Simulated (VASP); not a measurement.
Input of a VASP 6.6.1 run:

File INCAR:

```
SYSTEM = GaN
PREC = Accurate
ENCUT = 600
EDIFF = 1E-6
ISMEAR = 0
SIGMA = 0.02
LREAL = .FALSE.
LASPH = .TRUE.
NELM = 120
ALGO = Normal
ISIF = 2
LWAVE = .FALSE.
LCHARG = .TRUE.
GGA = PE
LELF = .TRUE.
LVHAR = .TRUE.
NBANDS = 26
GGA_COMPAT = .FALSE.
```

Contents of KPOINTS:

```
Automatic mesh
0
G
  15 15 8
  0 0 0
```

The input POSCAR:

```
GaN
1.0
    3.2184386954      0.0000000000      0.0000000000
   -1.6092193477      2.7872496707      0.0000000000
    0.0000000000      0.0000000000      5.2430359859
Ga N
2 2
Direct
    0.3333333333      0.6666666667     -0.0008688198
    0.6666666667      0.3333333333      0.4991311802
    0.3333333333      0.6666666667      0.3758688198
    0.6666666667      0.3333333333      0.8758688198
```

Potentials or basis: VASP PAW PBE potentials, release 64 (Ga_d, N).

The run is started by

```bash
$ cat potpaw_PBE.64/Ga_d/POTCAR potpaw_PBE.64/N/POTCAR > POTCAR
$ mpirun -np 1 vasp_std > vasp.out
```

Q: Predict the pressure.

A: 0.0 GPa.

Q: Predict the band gap on the k mesh.

A: 1.72 eV.

**Experimental background.**

From “Studying electronic properties in GaN without electrical contacts using γ-γ vs e−-γ Perturbed Angular Correlations”, 2019, pmc:6823545, for a bulk crystal of GaN: band gap 3.503 ± 0.005 eV (direct).

Measured gap of GaN: 3.503 eV (direct; quoted in “Studying electronic properties in GaN without electrical contacts using γ-γ vs e−-γ Perturbed Angular Correlations”, 2019, pmc:6823545). This calculation gives 1.72 eV (-1.79 eV). So large a miss can be the level of theory's own, or it may mean another phase, state or a wrong row. Spin-orbit coupling on Ga is left out. The value is that of PBE on a finite k mesh, which can miss the band edges, without temperature or zero-point motion. Semilocal functionals fall short of measured gaps as a rule.

Run time: the PBE single point behind this (4 atoms in its input) took 5.5 min (wall time) on one MPI rank of virtual AMD Turin. The host was shared with other jobs, which can slow a run.
